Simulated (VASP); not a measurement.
# SrTl (P4/mmm) in VASP: notebook

The runs below take SrTl through single point, with PBEsol.

All numbers are computed with VASP 6.6.1; they aren't measurements. Logs are shortened: lines on timing, memory, paths and dates and some standing lists are left out, and cuts for length are marked.

### 1 The cell of the first run

It takes space group P4/mmm (No. 123, tetragonal). The conventional cell has a = 3.911 Å, b = 3.911 Å, c = 3.972 Å, α = 90.00°, β = 90.00°, γ = 90.00°. Within 4.5 Å of Sr (site symmetry 4/mmm) lie 8 Tl at 3.40 Å and 6 Sr at 3.91 to 3.97 Å. Tl (site symmetry 4/mmm) has 8 Sr at 3.40 Å and 6 Tl at 3.91 to 3.97 Å within 4.5 Å.

### 2 Single point, PBEsol (strain -0.030 along x and y, -0.015 along z)

Contents of INCAR:

```
SYSTEM = SrTl
ALGO = Fast
EDIFF = 1E-6
ENCUT = 520
GGA = PS
ISIF = 2
ISMEAR = 0
LASPH = .True.
LCHARG = .False.
LREAL = .False.
LWAVE = .False.
NBANDS = 18
NELM = 60
PREC = Accurate
SIGMA = 0.15
```

Contents of KPOINTS:

```
k-points
0
Gamma
  12 12 12
  0 0 0
```

Contents of POSCAR:

```
SrTl
1.0
    3.9110400000      0.0000000000      0.0000000000
    0.0000000000      3.9110400000      0.0000000000
    0.0000000000      0.0000000000      3.9715200000
Sr Tl
1 1
Direct
    0.0000000000      0.0000000000      0.0000000000
    0.5000000000      0.5000000000      0.5000000000
```

Potentials or basis: VASP PAW PBE potentials, release 64 (Sr_sv, Tl_d).

Run with:

```sh
cat potpaw_PBE.64/Sr_sv/POTCAR potpaw_PBE.64/Tl_d/POTCAR > POTCAR
mpirun -np 1 vasp_std > vasp.out
```

OUTCAR:

```text
SYSTEM = SrTl
   EDIFF = 1E-6
   ENCUT = 520
   GGA = PS
   ISIF = 2
   ISMEAR = 0
   LASPH = .True.
   LREAL = .False.
   NELM = 60
   PREC = Accurate

 ion  position               nearest neighbor table
   1  0.000  0.000  0.000-   2 3.40   2 3.40   2 3.40   2 3.40   2 3.40   2 3.40   2 3.40   2 3.40

   2  0.500  0.500  0.500-   1 3.40   1 3.40   1 3.40   1 3.40   1 3.40   1 3.40   1 3.40   1 3.40

  LATTYP: Found a simple tetragonal cell.
 ALAT       =     3.9110400000
 C/A-ratio  =     1.0154639175

  Lattice vectors:

 A1 = (   3.9110400000,   0.0000000000,   0.0000000000)
 A2 = (   0.0000000000,   3.9110400000,   0.0000000000)
 A3 = (   0.0000000000,   0.0000000000,   3.9715200000)

Analysis of symmetry for initial positions (statically):
=====================================================================
 Subroutine PRICEL returns:
 Original cell was already a primitive cell.

 Routine SETGRP: Setting up the symmetry group for a
 simple tetragonal supercell.

 Subroutine GETGRP returns: Found 16 space group operations
 (whereof 16 operations were pure point group operations)
 out of a pool of 16 trial point group operations.

The static configuration has the point symmetry D_4h.

Analysis of symmetry for dynamics (positions and initial velocities):
=====================================================================
 Subroutine PRICEL returns:
 Original cell was already a primitive cell.

 Routine SETGRP: Setting up the symmetry group for a
 simple tetragonal supercell.

 Subroutine GETGRP returns: Found 16 space group operations
 (whereof 16 operations were pure point group operations)
 out of a pool of 16 trial point group operations.

The dynamic configuration has the point symmetry D_4h.

 Subroutine INISYM returns: Found 16 space group operations
 (whereof 16 operations are pure point group operations),
 and found     1 'primitive' translations

----------------------------------------------------------------------------------------

                                     Primitive cell

  volume of cell :      60.7493

  direct lattice vectors                    reciprocal lattice vectors
     3.911040000  0.000000000  0.000000000     0.255686467  0.000000000  0.000000000
     0.000000000  3.911040000  0.000000000     0.000000000  0.255686467  0.000000000
     0.000000000  0.000000000  3.971520000     0.000000000  0.000000000  0.251792764

  length of vectors
     3.911040000  3.911040000  3.971520000     0.255686467  0.255686467  0.251792764

  position of ions in fractional coordinates (direct lattice)
     0.000000000  0.000000000  0.000000000
     0.500000000  0.500000000  0.500000000

  ion indices of the primitive-cell ions
   primitive index   ion index
                 1           1
                 2           2

----------------------------------------------------------------------------------------

 KPOINTS: k-points

Automatic generation of k-mesh.
 Grid dimensions read from file:
 generate k-points for:   12   12   12

 Generating k-lattice:

  Cartesian coordinates                     Fractional coordinates (reciprocal lattice)
     0.021307206  0.000000000  0.000000000     0.083333333  0.000000000  0.000000000
     0.000000000  0.021307206  0.000000000     0.000000000  0.083333333  0.000000000
     0.000000000  0.000000000  0.020982730     0.000000000  0.000000000  0.083333333

  Length of vectors
     0.021307206  0.021307206  0.020982730

  Shift w.r.t. Gamma in fractional coordinates (k-lattice)
     0.000000000  0.000000000  0.000000000

 Subroutine IBZKPT returns following result:
 ===========================================

 Found    196 irreducible k-points:

 Following reciprocal coordinates:
            Coordinates               Weight
  0.000000  0.000000  0.000000      1.000000
  0.083333  0.000000  0.000000      4.000000
  0.166667  0.000000  0.000000      4.000000
  0.250000  0.000000  0.000000      4.000000
  0.333333  0.000000  0.000000      4.000000
  0.416667  0.000000  0.000000      4.000000
[... 16 lines left out ...]
  0.333333  0.333333  0.000000      4.000000
  0.416667  0.333333  0.000000      8.000000
 [... further k-points ...]
   k-points           NKPTS =    196   k-points in BZ     NKDIM =    196   number of bands    NBANDS=     18
   number of dos      NEDOS =    301   number of ions     NIONS =      2
   total plane-waves  NPLWV =  27000
   dimension x,y,z NGX =    30 NGY =   30 NGZ =   30
   dimension x,y,z NGXF=    60 NGYF=   60 NGZF=   60
   ions per type =               1   1
   NGX,Y,Z   is equivalent  to a cutoff of  12.75, 12.75, 12.56 a.u.
   NGXF,Y,Z  is equivalent  to a cutoff of  25.50, 25.50, 25.12 a.u.
 SYSTEM =  SrTl
   PREC   = accura    normal or accurate (medium, high low for compatibility)
   ISTART =      0    job   : 0-new  1-cont  2-samecut
   ICHARG =      2    charge: 1-file 2-atom 10-const
   ISPIN  =      1    spin polarized calculation?
   LNONCOLLINEAR =      F non collinear calculations
   LSORBIT =      F    spin-orbit coupling
   LASPH  =      T    aspherical Exc in radial PAW
   ENCUT  =  520.0 eV  38.22 Ry    6.18 a.u.   7.27  7.27  7.38*2*pi/ulx,y,z
   NELM   =     60;   NELMIN=  2; NELMDL= -5     # of ELM steps
   EDIFF  = 0.1E-05   stopping-criterion for ELM
   LREAL  =      F    real-space projection
   EDIFFG = 0.1E-04   stopping-criterion for IOM
   NSW    =      0    number of steps for IOM
   IBRION =     -1    ionic relax: 0-MD 1-quasi-New 2-CG
   NFREE  =      0    steps in history (QN), initial steepest desc. (CG)
   ISIF   =      2    stress and relaxation
   ISYM   =      2    0-nonsym 1-usesym 2-fastsym
   POTIM  = 0.5000    time-step for ionic-motion
   TEBEG  =    0.0;   TEEND  =   0.0 temperature during run
   PSTRESS=    0.0 pullay stress
   NELECT =      23.0000    total number of electrons
   NUPDOWN=      -1.0000    fix difference up-down
   EMIN   =  10.00;   EMAX   =-10.00  energy-range for DOS
   EFERMI =   0.00;   METHOD = LEGACY
   ISMEAR =     0;   SIGMA  =   0.15  broadening in eV -4-tet -1-fermi 0-gaus
   EFERMI_NEDOS =   21; number of points for ismear=-14 and -15
   IALGO  =     68    algorithm
   IMIX   =      4    mixing-type and parameters
     AMIX     =   0.40;   BMIX     =  1.00
     AMIX_MAG =   1.60;   BMIX_MAG =  1.00
  volume/ion in A,a.u.               =      30.37       204.98
  Fermi-wavevector in a.u.,A,eV,Ry     =   1.184324  2.238047 19.083834  1.402622
  Thomas-Fermi vector in A             =   2.320540
   LORBIT       =      0    0 simple, 1 ext, 2 COOP (PROOUT), +10 PAW based schemes
   GGA     = PS    functional components
   LHFCALC =     F    Hartree Fock is set to
   AEXX    =    0.0000 exact exchange contribution
   IVDW    =     0    specifies the selected vdW correction
   LEPSILON=     F    determine dielectric tensor
   LRPA    =     F    only Hartree local field effects (RPA)
 non-spin polarized calculation
 RMM-DIIS sequential band-by-band and
 Gauss-broadening in eV      SIGMA  =   0.15
  energy-cutoff  :      520.00
  volume of cell :       60.75
 maximum number of plane-waves:      1659
 NGX is ok and might be reduce to    30
   NGX = 15   NGY = 15   NGZ = 15

 number of electron      22.9999997 magnetization

 Free energy of the ion-electron system (eV)
  ---------------------------------------------------
  ext. energy  EPLUGINS =         0.00000000
  ---------------------------------------------------
  free energy    TOTEN  =        -5.38611608 eV

  energy without entropy =       -5.37117778  energy(sigma->0) =       -5.37864693

 E-fermi :   4.8611     XC(G=0):  -9.7851

 val. band max:        4.8598498396   @ k =   0.2500   0.1667   0.4167
 cond. band min:       4.8648441269   @ k =   0.3333   0.2500   0.0833
 fundamental gap:      0.0049942873
 Fermi energy:         4.8611368274

 k-point     1 :       0.0000    0.0000    0.0000
  band No.  band energies     occupation
      1     -30.6995      2.00000
      2     -12.6819      2.00000
      3     -12.6687      2.00000
      4     -12.6687      2.00000
      5      -6.6734      2.00000
      6      -6.6633      2.00000
[... 10 lines left out ...]
     17      10.1860      0.00000
     18      10.2600      0.00000

 k-point     2 :       0.0833    0.0000    0.0000
  band No.  band energies     occupation
      1     -30.6983      2.00000
      2     -12.6914      2.00000
      3     -12.6808      2.00000
      4     -12.6675      2.00000
      5      -6.6663      2.00000
      6      -6.6547      2.00000
[... 10 lines left out ...]
     17      10.3761      0.00000
     18      10.4708      0.00000

 k-point     3 :       0.1667    0.0000    0.0000
  band No.  band energies     occupation
      1     -30.6952      2.00000
      2     -12.7526      2.00000
      3     -12.6776      2.00000
      4     -12.6644      2.00000
      5      -6.6603      2.00000
      6      -6.6180      2.00000
[... 10 lines left out ...]
     17      10.8452      0.00000
     18      10.9487      0.00000

 k-point     4 :       0.2500    0.0000    0.0000
  band No.  band energies     occupation
      1     -30.6908      2.00000
      2     -12.8343      2.00000
      3     -12.6733      2.00000
      4     -12.6600      2.00000
      5      -6.6540      2.00000
      6      -6.5662      2.00000
[... 375 lines left out ...]
      4     -12.6448      2.00000
      5      -6.6019      2.00000
      6      -6.5866      2.00000
[... 10 lines left out ...]
     17      10.8840      0.00000
     18      11.8436      0.00000

 k-point    23 :       0.3333    0.3333    0.0000
  band No.  band energies     occupation
      1     -30.6741      2.00000
      2     -12.8789      2.00000
      3     -12.8579      2.00000
      4     -12.6434      2.00000
      5      -6.6097      2.00000
      6      -6.5788      2.00000
[... 10 lines left out ...]
     17      10.3907      0.00000
     18      11.9220      0.00000

 k-point    24 :       0.4167    0.3333    0.0000
  band No.  band energies     occupation
      1     -30.6711      2.00000
      2     -12.9191      2.00000
      3     -12.8566      2.00000
      4     -12.6371      2.00000
      5      -6.6282      2.00000
      6      -6.5733      2.00000
[... 10 lines left out ...]
     17      10.7627      0.00000
     18      11.4595      0.00000

 [... further k-points ...]
[... 5 lines left out ...]
  --------------------------------------------------------------------------------------
  -------------------------------------------------------------------------------------
  Total        0.9174031      0.9174031      0.8136453      0.0000000      0.0000000      0.0000000
  in kB       24.1952155     24.1952155     21.4587498      0.0000000      0.0000000      0.0000000
  external PRESSURE =      23.2830603 kB  Pullay stress =       0.0000000 kB

 VOLUME and BASIS-vectors are now :
 -----------------------------------------------------------------------------
  energy-cutoff  :      520.00
  volume of cell :       60.75
      direct lattice vectors                 reciprocal lattice vectors
     3.911040000  0.000000000  0.000000000     0.255686467  0.000000000  0.000000000
     0.000000000  3.911040000  0.000000000     0.000000000  0.255686467  0.000000000
     0.000000000  0.000000000  3.971520000     0.000000000  0.000000000  0.251792764

 POSITION                                       TOTAL-FORCE (eV/Angst)
 -----------------------------------------------------------------------------------
      0.00000      0.00000      0.00000         0.000000      0.000000      0.000000
      1.95552      1.95552      1.98576         0.000000      0.000000      0.000000
 -----------------------------------------------------------------------------------
    total drift:                                0.000000      0.000000      0.000000

  FREE ENERGIE OF THE ION-ELECTRON SYSTEM (eV)
  ---------------------------------------------------
  free  energy   TOTEN  =        -5.3861160800 eV

  energy  without entropy=       -5.3711777769  energy(sigma->0) =       -5.37864693
```

It took 79 s on 1 thread of Intel Xeon 6975P-C (Granite Rapids), shared host; peak memory 0.34 GiB.

Results:

```
Free energy            : -5.3861 eV
Pressure               : 2.3 GPa
Band gap on the k mesh : zero (an odd number of electrons rules out a gap without spin polarisation)
```

Stress tensor (GPa, compression positive):
```
2.42 0.00 0.00
0.00 2.42 0.00
0.00 0.00 2.15
```

Caveat: the cell differs from its parent crystal (strain -0.030 along x and y, -0.015 along z); the PAW data sets were made with another functional, which shifts forces and pressure a little; spin-orbit coupling is left out, which moves the levels of the heavy elements.

(Part 1 of 2 ends here.)
